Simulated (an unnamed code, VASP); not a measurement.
## Cross-check of SiC (Moissanite 3C) between VASP and the unnamed code

One calculation is typed for both programs; each brings its own data sets. How far apart do they land? The cell is taken from a series of runs on this material, whose earlier steps may have relaxed, scaled, displaced or heated it; both programs get it as it stands.

Program: the unnamed code. Level of theory: plane waves, with VASP 6.6.1 beside it; LDA. Results are calculated unless marked as measured.

## Step 1: Starting point

It takes space group I-4m2 (No. 119, tetragonal). The conventional cell has a = 3.122 Å, b = 3.122 Å, c = 4.266 Å, α = 90.00°, β = 90.00°, γ = 90.00°. Nearest to C lie 4 Si at 1.89 Å. Si has 4 C at 1.89 Å nearest. Farther neighbours are not listed.

As a file:

```xyz
2
Lattice="0.0000 2.2078 2.1330 2.2078 0.0000 2.1330 2.2078 2.2078 0.0000" Properties=species:S:1:pos:R:3 pbc="T T T"
C     3.3117    3.3117    3.1996
Si    0.0000    0.0000    0.0000
```

## Step 2: VASP: zone-centre phonons, LDA

Second derivatives magnify differences that forces hide, and they need a tight electronic threshold.

Lines of VASP's logs that name or quote its potential files are left out.

File INCAR:

```
SYSTEM = SiC
PREC = Accurate
ENCUT = 600
EDIFF = 1E-08
NELM = 120
ISMEAR = 0
SIGMA = 0.01
LREAL = .FALSE.
ALGO = Normal
GGA = CA
NBANDS = 10
LORBIT = 11
LWAVE = .FALSE.
LCHARG = .FALSE.
ISIF = 2
IBRION = 8
LEPSILON = .TRUE.
LASPH = .TRUE.
GGA_COMPAT = .FALSE.
EFERMI = MIDGAP
KPAR = 2
```

File POSCAR:

```
SiC
1.0
    0.0000000000      2.2078248118      2.1330347913
    2.2078248118      0.0000000000      2.1330347913
    2.2078248118      2.2078248118      0.0000000000
C Si
1 1
Direct
    0.7500000000      0.7500000000      0.7500000000
    0.0000000000      0.0000000000      0.0000000000
```

File KPOINTS:

```
Automatic mesh
0
Gamma
12 12 12
0 0 0
```

The projector-augmented-wave data sets are C and Si (LDA family, release 64).

Command:

```console
> mpirun -np 2 vasp_std
```

Numbers of over 12 decimals in the logs are rounded to 6 here.

What it wrote:

```text
[banner, memory and clock lines left out]
running    2 mpi-ranks, on    1 nodes
 distrk:  each k-point on    1 cores,    2 groups
 distr:  one band on    1 cores,    1 groups

 POSCAR found type information on POSCAR C Si
 POSCAR found :  2 types and       2 ions
 LDA part: xc-table for (Slater(with rela. corr.)+CA(PZ))
 , standard interpolation
 POSCAR, INCAR and KPOINTS ok, starting setup
 FFT: planning ... GRIDC
 FFT: planning ... GRID_SOFT
 FFT: planning ... GRID
 WAVECAR not read
 entering main loop
       N       E                     dE             d eps       ncg     rms          rms(c)
DAV:   1     0.571279098652E+01    0.57128E+01   -0.43962E+03  3284   0.766E+02
DAV:   2    -0.178517606545E+02   -0.23565E+02   -0.22321E+02  4362   0.120E+02
DAV:   3    -0.186375858664E+02   -0.78583E+00   -0.78435E+00  3870   0.195E+01
DAV:   4    -0.186412200809E+02   -0.36342E-02   -0.36339E-02  3746   0.168E+00
DAV:   5    -0.186412391405E+02   -0.19060E-04   -0.19059E-04  3808   0.113E-01    0.900E+00
DAV:   6    -0.167128926822E+02    0.19283E+01   -0.74851E+00  3424   0.130E+01    0.394E+00
DAV:   7    -0.166453684000E+02    0.67524E-01   -0.36028E-01  3818   0.378E+00    0.177E+00
DAV:   8    -0.166248452023E+02    0.20523E-01   -0.26624E-02  3480   0.106E+00    0.176E-01
DAV:   9    -0.166244723127E+02    0.37289E-03   -0.18336E-03  4032   0.248E-01    0.945E-02
DAV:  10    -0.166244881154E+02   -0.15803E-04   -0.11741E-04  3464   0.722E-02    0.314E-02
DAV:  11    -0.166244884385E+02   -0.32312E-06   -0.39139E-06  3870   0.130E-02    0.124E-02
DAV:  12    -0.166244882117E+02    0.22675E-06   -0.64719E-07  3396   0.425E-03    0.727E-04
DAV:  13    -0.166244882109E+02    0.87630E-09   -0.27552E-08  3634   0.107E-03
   1 F= -.16624488E+02 E0= -.16624488E+02  d E =0.000000E+00
 Linear response reoptimize wavefunctions to high precision
DAV:   1    -0.166244882114E+02   -0.53808E-09   -0.45692E-10  2454   0.151E-04
DAV:   2    -0.166244882114E+02   -0.34106E-12   -0.13983E-11  1708   0.323E-05
 Linear response G [H, r] |phi>, progress :
  Direction:   1
       N       E                     dE             d eps       ncg     rms
RMM:   1    -0.380112254831E+02   -0.38011E+02   -0.25311E+01  8450   0.431E+01
RMM:   2    -0.308899568518E+02    0.71213E+01   -0.23990E+00  5235   0.111E+01
RMM:   3    -0.308829503901E+02    0.70065E-02   -0.27984E-02  5374   0.112E+00
RMM:   4    -0.308825663830E+02    0.38401E-03   -0.66839E-04  5651   0.132E-01
RMM:   5    -0.308825382814E+02    0.28102E-04   -0.52717E-05  5590   0.177E-02
RMM:   6    -0.308825344298E+02    0.38516E-05   -0.73290E-06  5871   0.257E-03
RMM:   7    -0.308825341518E+02    0.27805E-06   -0.51558E-06  5462   0.488E-04
RMM:   8    -0.308825336717E+02    0.48014E-06   -0.28189E-06  4780   0.185E-04
RMM:   9    -0.308825337104E+02   -0.38721E-07   -0.23843E-06  4037   0.150E-04
RMM:  10    -0.308825336103E+02    0.10004E-06   -0.67755E-06  3566   0.149E-04
RMM:  11    -0.308825333973E+02    0.21305E-06    0.30655E-05  2900   0.149E-04
RMM:  12    -0.308825333458E+02    0.51505E-07    0.38497E-06  2154   0.148E-04
 Linear response G [H, r] |phi>, progress :
  Direction:   2
       N       E                     dE             d eps       ncg     rms
RMM:   1    -0.317181768217E+02   -0.31718E+02    0.99314E+00  8348   0.412E+01
RMM:   2    -0.272028981264E+02    0.45153E+01   -0.18673E+00  5177   0.101E+01
RMM:   3    -0.272044396871E+02   -0.15416E-02   -0.24157E-02  5349   0.101E+00
RMM:   4    -0.272040131291E+02    0.42656E-03   -0.62836E-04  5635   0.118E-01
RMM:   5    -0.272039811915E+02    0.31938E-04   -0.36791E-05  5622   0.160E-02
RMM:   6    -0.272039770885E+02    0.41029E-05    0.10271E-05  5843   0.237E-03
RMM:   7    -0.272039766023E+02    0.48617E-06    0.15057E-05  5408   0.461E-04
RMM:   8    -0.272039765537E+02    0.48622E-07    0.14770E-05  4731   0.181E-04
RMM:   9    -0.272039768628E+02   -0.30911E-06    0.14279E-05  4034   0.148E-04
RMM:  10    -0.272039770249E+02   -0.16211E-06    0.19830E-05  3629   0.146E-04
RMM:  11    -0.272039771950E+02   -0.17003E-06    0.20165E-05  2960   0.147E-04
RMM:  12    -0.272039771810E+02    0.13963E-07    0.18045E-05  2201   0.145E-04
 Linear response G [H, r] |phi>, progress :
  Direction:   3
       N       E                     dE             d eps       ncg     rms
RMM:   1    -0.347885004740E+02   -0.34789E+02   -0.24414E+00  8265   0.425E+01
RMM:   2    -0.290552489544E+02    0.57333E+01   -0.21123E+00  5161   0.107E+01
RMM:   3    -0.290589050094E+02   -0.36561E-02   -0.23922E-02  5300   0.107E+00
RMM:   4    -0.290587057854E+02    0.19922E-03   -0.29552E-04  5644   0.125E-01
RMM:   5    -0.290587074434E+02   -0.16580E-05   -0.64058E-06  5567   0.168E-02
RMM:   6    -0.290587074963E+02   -0.52862E-07   -0.90891E-08  5833   0.244E-03
RMM:   7    -0.290587074914E+02    0.48565E-08    0.77406E-07  5407   0.457E-04
RMM:   8    -0.290587075837E+02   -0.92238E-07   -0.15482E-06  4705   0.164E-04
[...]
RMM:   5    -0.309978854347E+00   -0.19251E-08   -0.23787E-10  5164   0.269E-04
 change of polarisation eV/A/(eV/A) component  2 :     0.224     0.620    -0.116
 dielectric tensor                  component  2 :     1.950     6.395    -1.008
 Linear response to external field (no local field effect), progress :
  Direction:   3
[...]
Linear response to external field, progress :
  Direction:   3
       N       E                     dE             d eps       ncg     rms          rms(c)
RMM:   1    -0.349762871224E+00   -0.34976E+00   -0.13981E+00 12831   0.254E+00
RMM:   2    -0.359278129745E+00   -0.95153E-02   -0.28730E-03  8953   0.383E-01    0.870E-01
RMM:   3    -0.349503943467E+00    0.97742E-02   -0.49082E-03  8945   0.416E-01    0.506E-01
RMM:   4    -0.358971553375E+00   -0.94676E-02   -0.59717E-03  9014   0.462E-01    0.754E-02
RMM:   5    -0.361095202309E+00   -0.21236E-02   -0.13019E-04  9073   0.840E-02    0.923E-03
RMM:   6    -0.361179604487E+00   -0.84402E-04   -0.12226E-06  9403   0.859E-03    0.459E-03
RMM:   7    -0.361226368865E+00   -0.46764E-04   -0.78220E-08  9302   0.218E-03    0.281E-04
RMM:   8    -0.361229893179E+00   -0.35243E-05   -0.41209E-09  9874   0.407E-04    0.114E-04
RMM:   9    -0.361229048698E+00    0.84448E-06   -0.57254E-10  8237   0.137E-04    0.201E-05
RMM:  10    -0.361229225905E+00   -0.17721E-06   -0.14799E-10  5401   0.324E-05    0.814E-06
 change of polarisation eV/A/(eV/A) component  3 :     0.211     0.072     0.682
 dielectric tensor                  component  3 :     1.833     0.625     6.932
 Linear response DOF=           4
 Linear response progress:
  Degree of freedom:   1/  4
       N       E                     dE             d eps       ncg     rms          rms(c)
RMM:   1    -0.125902749301E+00   -0.12590E+00    0.56403E-02 21178   0.209E+00
RMM:   2    -0.122648757605E+00    0.32540E-02   -0.25131E-03 14579   0.408E-01    0.202E-01
RMM:   3    -0.122698476504E+00   -0.49719E-04   -0.75298E-04 14401   0.170E-01    0.100E-01
RMM:   4    -0.123720581768E+00   -0.10221E-02   -0.58236E-04 14568   0.142E-01    0.185E-02
RMM:   5    -0.123694396025E+00    0.26186E-04   -0.78351E-06 15369   0.211E-02    0.182E-03
RMM:   6    -0.123702232681E+00   -0.78367E-05   -0.10719E-07 15883   0.244E-03    0.891E-04
RMM:   7    -0.123697624440E+00    0.46082E-05   -0.12818E-08 15707   0.499E-04    0.957E-05
RMM:   8    -0.123698406392E+00   -0.78195E-06   -0.70124E-09 15879   0.111E-04    0.281E-05
RMM:   9    -0.123698354108E+00    0.52284E-07   -0.80875E-09 16590   0.310E-05    0.335E-06
RMM:  10    -0.123698369061E+00   -0.14953E-07   -0.66926E-09 15834   0.105E-05    0.195E-06
RMM:  11    -0.123698368778E+00    0.28306E-09   -0.13092E-08 12690   0.792E-06    0.157E-07
 first order change of Fermi-energy   0.44073E-04
 force on displaced ion       1 direction 1 : -18.626  -0.000  -0.000
 Born effective charge ion    1 direction 1 :  -2.726   0.000   0.000
 Linear response progress:
  Degree of freedom:   2/  4
       N       E                     dE             d eps       ncg     rms          rms(c)
RMM:   1    -0.126070781571E+00   -0.12607E+00    0.48307E-02 12217   0.207E+00
RMM:   2    -0.122788455690E+00    0.32823E-02   -0.24276E-03  8533   0.400E-01    0.198E-01
RMM:   3    -0.122879019167E+00   -0.90563E-04   -0.71006E-04  8446   0.166E-01    0.976E-02
RMM:   4    -0.123894559483E+00   -0.10155E-02   -0.53155E-04  8496   0.137E-01    0.183E-02
RMM:   5    -0.123879410147E+00    0.15149E-04   -0.76561E-06  8969   0.208E-02    0.166E-03
RMM:   6    -0.123885032454E+00   -0.56223E-05   -0.83047E-08  9272   0.227E-03    0.827E-04
RMM:   7    -0.123880902673E+00    0.41298E-05   -0.57984E-09  9172   0.488E-04    0.915E-05
RMM:   8    -0.123881581170E+00   -0.67850E-06   -0.80428E-10  9293   0.104E-04    0.269E-05
RMM:   9    -0.123881491682E+00    0.89487E-07   -0.55667E-10  9655   0.311E-05    0.302E-06
RMM:  10    -0.123881509112E+00   -0.17430E-07   -0.20975E-10  9207   0.106E-05    0.166E-06
RMM:  11    -0.123881508441E+00    0.67151E-09    0.54232E-10  7372   0.842E-06    0.164E-07
 first order change of Fermi-energy   0.79628E-03
 force on displaced ion       1 direction 3 :  -0.000  -0.000 -18.365
 Born effective charge ion    1 direction 3 :   0.000   0.000  -2.654
 Linear response progress:
  Degree of freedom:   3/  4
       N       E                     dE             d eps       ncg     rms          rms(c)
RMM:   1    -0.166485691561E-01   -0.16649E-01   -0.74395E-03 22925   0.883E-01
RMM:   2    -0.144290164524E-01    0.22196E-02   -0.64235E-04 14688   0.199E-01    0.130E-01
RMM:   3    -0.143333900948E-01    0.95626E-04   -0.46462E-05 15026   0.473E-02    0.740E-02
RMM:   4    -0.143986423743E-01   -0.65252E-04   -0.44832E-05 15108   0.460E-02    0.866E-03
RMM:   5    -0.143880952908E-01    0.10547E-04   -0.12474E-06 15393   0.774E-03    0.130E-03
RMM:   6    -0.143859306228E-01    0.21647E-05   -0.97527E-09 15760   0.760E-04    0.632E-04
RMM:   7    -0.143845979194E-01    0.13327E-05   -0.90259E-09 15724   0.242E-04    0.697E-05
RMM:   8    -0.143846695407E-01   -0.71621E-07   -0.94773E-09 16307   0.440E-05    0.190E-05
RMM:   9    -0.143846956515E-01   -0.26111E-07    0.24645E-09 16394   0.174E-05    0.321E-06
RMM:  10    -0.143846880297E-01    0.76218E-08    0.81370E-10 15337   0.710E-06    0.104E-06
 first order change of Fermi-energy   0.17594E-04
 force on displaced ion       2 direction 1 : -18.629   0.000  -0.000
 Born effective charge ion    2 direction 1 :   2.724   0.000   0.000
 Linear response progress:
  Degree of freedom:   4/  4
       N       E                     dE             d eps       ncg     rms          rms(c)
RMM:   1    -0.158379669188E-01   -0.15838E-01   -0.67571E-03 13112   0.852E-01
RMM:   2    -0.140381618943E-01    0.17998E-02   -0.58166E-04  8595   0.187E-01    0.125E-01
RMM:   3    -0.139286635627E-01    0.10950E-03   -0.38403E-05  8751   0.435E-02    0.717E-02
RMM:   4    -0.139688246589E-01   -0.40161E-04   -0.37918E-05  8824   0.434E-02    0.787E-03
RMM:   5    -0.139577392915E-01    0.11085E-04   -0.12079E-06  8955   0.743E-03    0.126E-03
RMM:   6    -0.139552938667E-01    0.24454E-05   -0.79000E-09  9176   0.762E-04    0.583E-04
RMM:   7    -0.139539409588E-01    0.13529E-05   -0.49549E-10  9157   0.231E-04    0.680E-05
RMM:   8    -0.139540159106E-01   -0.74952E-07   -0.33850E-10  9527   0.407E-05    0.160E-05
RMM:   9    -0.139540396498E-01   -0.23739E-07    0.11496E-10  9572   0.160E-05    0.361E-06
RMM:  10    -0.139540320044E-01    0.76454E-08    0.34076E-09  8866   0.640E-06    0.791E-07
 first order change of Fermi-energy   0.16604E-03
 force on displaced ion       2 direction 3 :  -0.000  -0.000 -18.365
 Born effective charge ion    2 direction 3 :   0.000   0.000   2.653
 Born effective charges drift removed
 Linear response finished
```

OUTCAR, selected parts (step 2):

```text
ion  position               nearest neighbor table
   1  0.750  0.750  0.750-   2 1.89   2 1.89   2 1.89   2 1.89
   2  0.000  0.000  0.000-   1 1.89   1 1.89   1 1.89   1 1.89

  LATTYP: Found a body centered tetragonal cell.
 ALAT       =     3.1223357922
 C/A-ratio  =     1.3663071068

 Subroutine GETGRP returns: Found  8 space group operations
 (whereof  8 operations were pure point group operations)

The static configuration has the point symmetry D_2d.

 Found    163 irreducible k-points:

   k-points           NKPTS =    163   k-points in BZ     NKDIM =    163   number of bands    NBANDS=     10

   dimension x,y,z NGX =    28 NGY =   28 NGZ =   28
   dimension x,y,z NGXF=    56 NGYF=   56 NGZF=   56

   ENCUT  =  600.0 eV  44.10 Ry    6.64 a.u.   6.13  6.13  6.24*2*pi/ulx,y,z

   NELECT =       8.0000    total number of electrons

 k-points in reciprocal lattice and weights: Automatic mesh
   0.00000000  0.00000000  0.00000000       0.001
   0.08333333 -0.00000000  0.00000000       0.005
   0.16666667  0.00000000  0.00000000       0.005
   0.25000000 -0.00000000  0.00000000       0.005
   0.33333333  0.00000000  0.00000000       0.005
   0.41666667 -0.00000000  0.00000000       0.005
   0.50000000 -0.00000000  0.00000000       0.002
   0.08333333  0.08333333  0.00000000       0.001
   0.16666667  0.08333333  0.00000000       0.005
[...]
-0.33333333  0.16666667  0.50000000       0.002
  -0.25000000  0.25000000  0.50000000       0.001

 average (electrostatic) potential at core
       1 -49.1063       2 -82.0051

  Total       -1.0507680     -1.0507680      0.0302903      0.0000000     -0.0000000      0.0000000
  in kB      -80.9580938    -80.9580938      2.3337625      0.0000000     -0.0000000      0.0000000
  external PRESSURE =     -53.1941417 kB  Pullay stress =       0.0000000 kB

  energy-cutoff  :      600.00
  volume of cell :       20.79
      direct lattice vectors                 reciprocal lattice vectors
     0.000000000  2.207824812  2.133034791    -0.226467244  0.226467244  0.234407803
     2.207824812  0.000000000  2.133034791     0.226467244 -0.226467244  0.234407803
     2.207824812  2.207824812  0.000000000     0.226467244  0.226467244 -0.234407803

 POSITION                                       TOTAL-FORCE (eV/Angst)
 -----------------------------------------------------------------------------------
      3.31174      3.31174      3.19955         0.000000      0.000000      0.000000
      0.00000      0.00000      0.00000        -0.000000     -0.000000     -0.000000
 -----------------------------------------------------------------------------------
    total drift:                                0.000000      0.000000      0.000000

 MACROSCOPIC STATIC DIELECTRIC TENSOR (including local field effects in DFT)
 ------------------------------------------------------
           7.065849     0.000000     0.000000
           0.000000     7.065849    -0.000000
           0.000000    -0.000000     6.931950
 ------------------------------------------------------

 PIEZOELECTRIC TENSOR (including local field effects)  for field in x, y, z        (C/m^2)
          XX          YY          ZZ          XY          YZ          ZX
  --------------------------------------------------------------------------------
  x     0.00000     0.00000     0.00000     0.00000     0.96524     0.00000
  y     0.00000    -0.00000     0.00000     0.00000     0.00000     0.96524
  z     0.00000     0.00000     0.00000     0.99497     0.00000     0.00000

 BORN EFFECTIVE CHARGES (including local field effects) (in |e|, cummulative output)
 ---------------------------------------------------------------------------------
 ion    1
    1    -2.72511     0.00000     0.00000
    2     0.00000    -2.72511     0.00000
    3     0.00000     0.00000    -2.65348
 ion    2
    1     2.72511     0.00000     0.00000
    2     0.00000     2.72511     0.00000
    3     0.00000     0.00000     2.65348

 Eigenvectors and eigenvalues of the dynamical matrix
 ----------------------------------------------------

   1 f  =   23.261708 THz   146.157624 2PiTHz  775.927070 cm-1    96.202652 meV
             X         Y         Z           dx          dy          dz
      3.311737  3.311737  3.199552     0.836907    0.000000    0.000000
      0.000000  0.000000  0.000000    -0.547345    0.000000    0.000000

   2 f  =   23.261708 THz   146.157624 2PiTHz  775.927070 cm-1    96.202652 meV
             X         Y         Z           dx          dy          dz
      3.311737  3.311737  3.199552     0.000000   -0.836907    0.000000
      0.000000  0.000000  0.000000     0.000000    0.547345    0.000000

   3 f  =   23.098041 THz   145.129271 2PiTHz  770.467709 cm-1    95.525778 meV
             X         Y         Z           dx          dy          dz
      3.311737  3.311737  3.199552     0.000000    0.000000    0.836927
      0.000000  0.000000  0.000000     0.000000    0.000000   -0.547315

   4 f/i=    0.000055 THz     0.000347 2PiTHz    0.001841 cm-1     0.000228 meV
             X         Y         Z           dx          dy          dz
      3.311737  3.311737  3.199552     0.000000    0.000000   -0.547315
      0.000000  0.000000  0.000000     0.000000    0.000000   -0.836927

   5 f/i=    0.000781 THz     0.004909 2PiTHz    0.026058 cm-1     0.003231 meV
             X         Y         Z           dx          dy          dz
      3.311737  3.311737  3.199552     0.510140   -0.198354    0.000000
      0.000000  0.000000  0.000000     0.780018   -0.303289    0.000000

   6 f/i=    0.000781 THz     0.004909 2PiTHz    0.026058 cm-1     0.003231 meV
             X         Y         Z           dx          dy          dz
      3.311737  3.311737  3.199552     0.198354    0.510140    0.000000
      0.000000  0.000000  0.000000     0.303289    0.780018    0.000000

 MACROSCOPIC STATIC DIELECTRIC TENSOR IONIC CONTRIBUTION
 ------------------------------------------------------
           3.469193    -0.000000    -0.000000
          -0.000000     3.469193    -0.000000
          -0.000000    -0.000000     3.336101
 ------------------------------------------------------

 ELASTIC MODULI CONTR FROM IONIC RELAXATION (kBar)
 Direction    XX          YY          ZZ          XY          YZ          ZX
 --------------------------------------------------------------------------------
 XX           0.0000      0.0000      0.0000      0.0000      0.0000      0.0000
 YY           0.0000      0.0000      0.0000      0.0000      0.0000      0.0000
 ZZ           0.0000      0.0000      0.0000      0.0000      0.0000      0.0000
 XY           0.0000      0.0000      0.0000   -211.4280      0.0000     -0.0000
 YZ           0.0000      0.0000      0.0000      0.0000   -199.6857      0.0000
 ZX           0.0000      0.0000      0.0000     -0.0000      0.0000   -194.2241
 --------------------------------------------------------------------------------

 PIEZOELECTRIC TENSOR IONIC CONTR  for field in x, y, z        (C/m^2)
          XX          YY          ZZ          XY          YZ          ZX
  --------------------------------------------------------------------------------
  x     0.00000     0.00000     0.00000     0.00000    -0.78318     0.00000
  y     0.00000     0.00000     0.00000     0.00000     0.00000    -0.77239
  z     0.00000     0.00000     0.00000    -0.79027     0.00000    -0.00000
```

(Continued in part 2 of 2.)

[Lines on the potential files, build, host, timing and source positions are cut from VASP's logs without a mark.]

[Logs are printed without paths, hosts, clocks, repeated set-up lines and the standing remarks that a program may print on its own settings, such as how far it seeks lower states.]

[Hosts, paths, dates, database ids (printed as entryN), source tags and the programs' standing remarks are cut or masked in the printed files.]

[VASP runs that did not converge can be left out without a line of their own.]
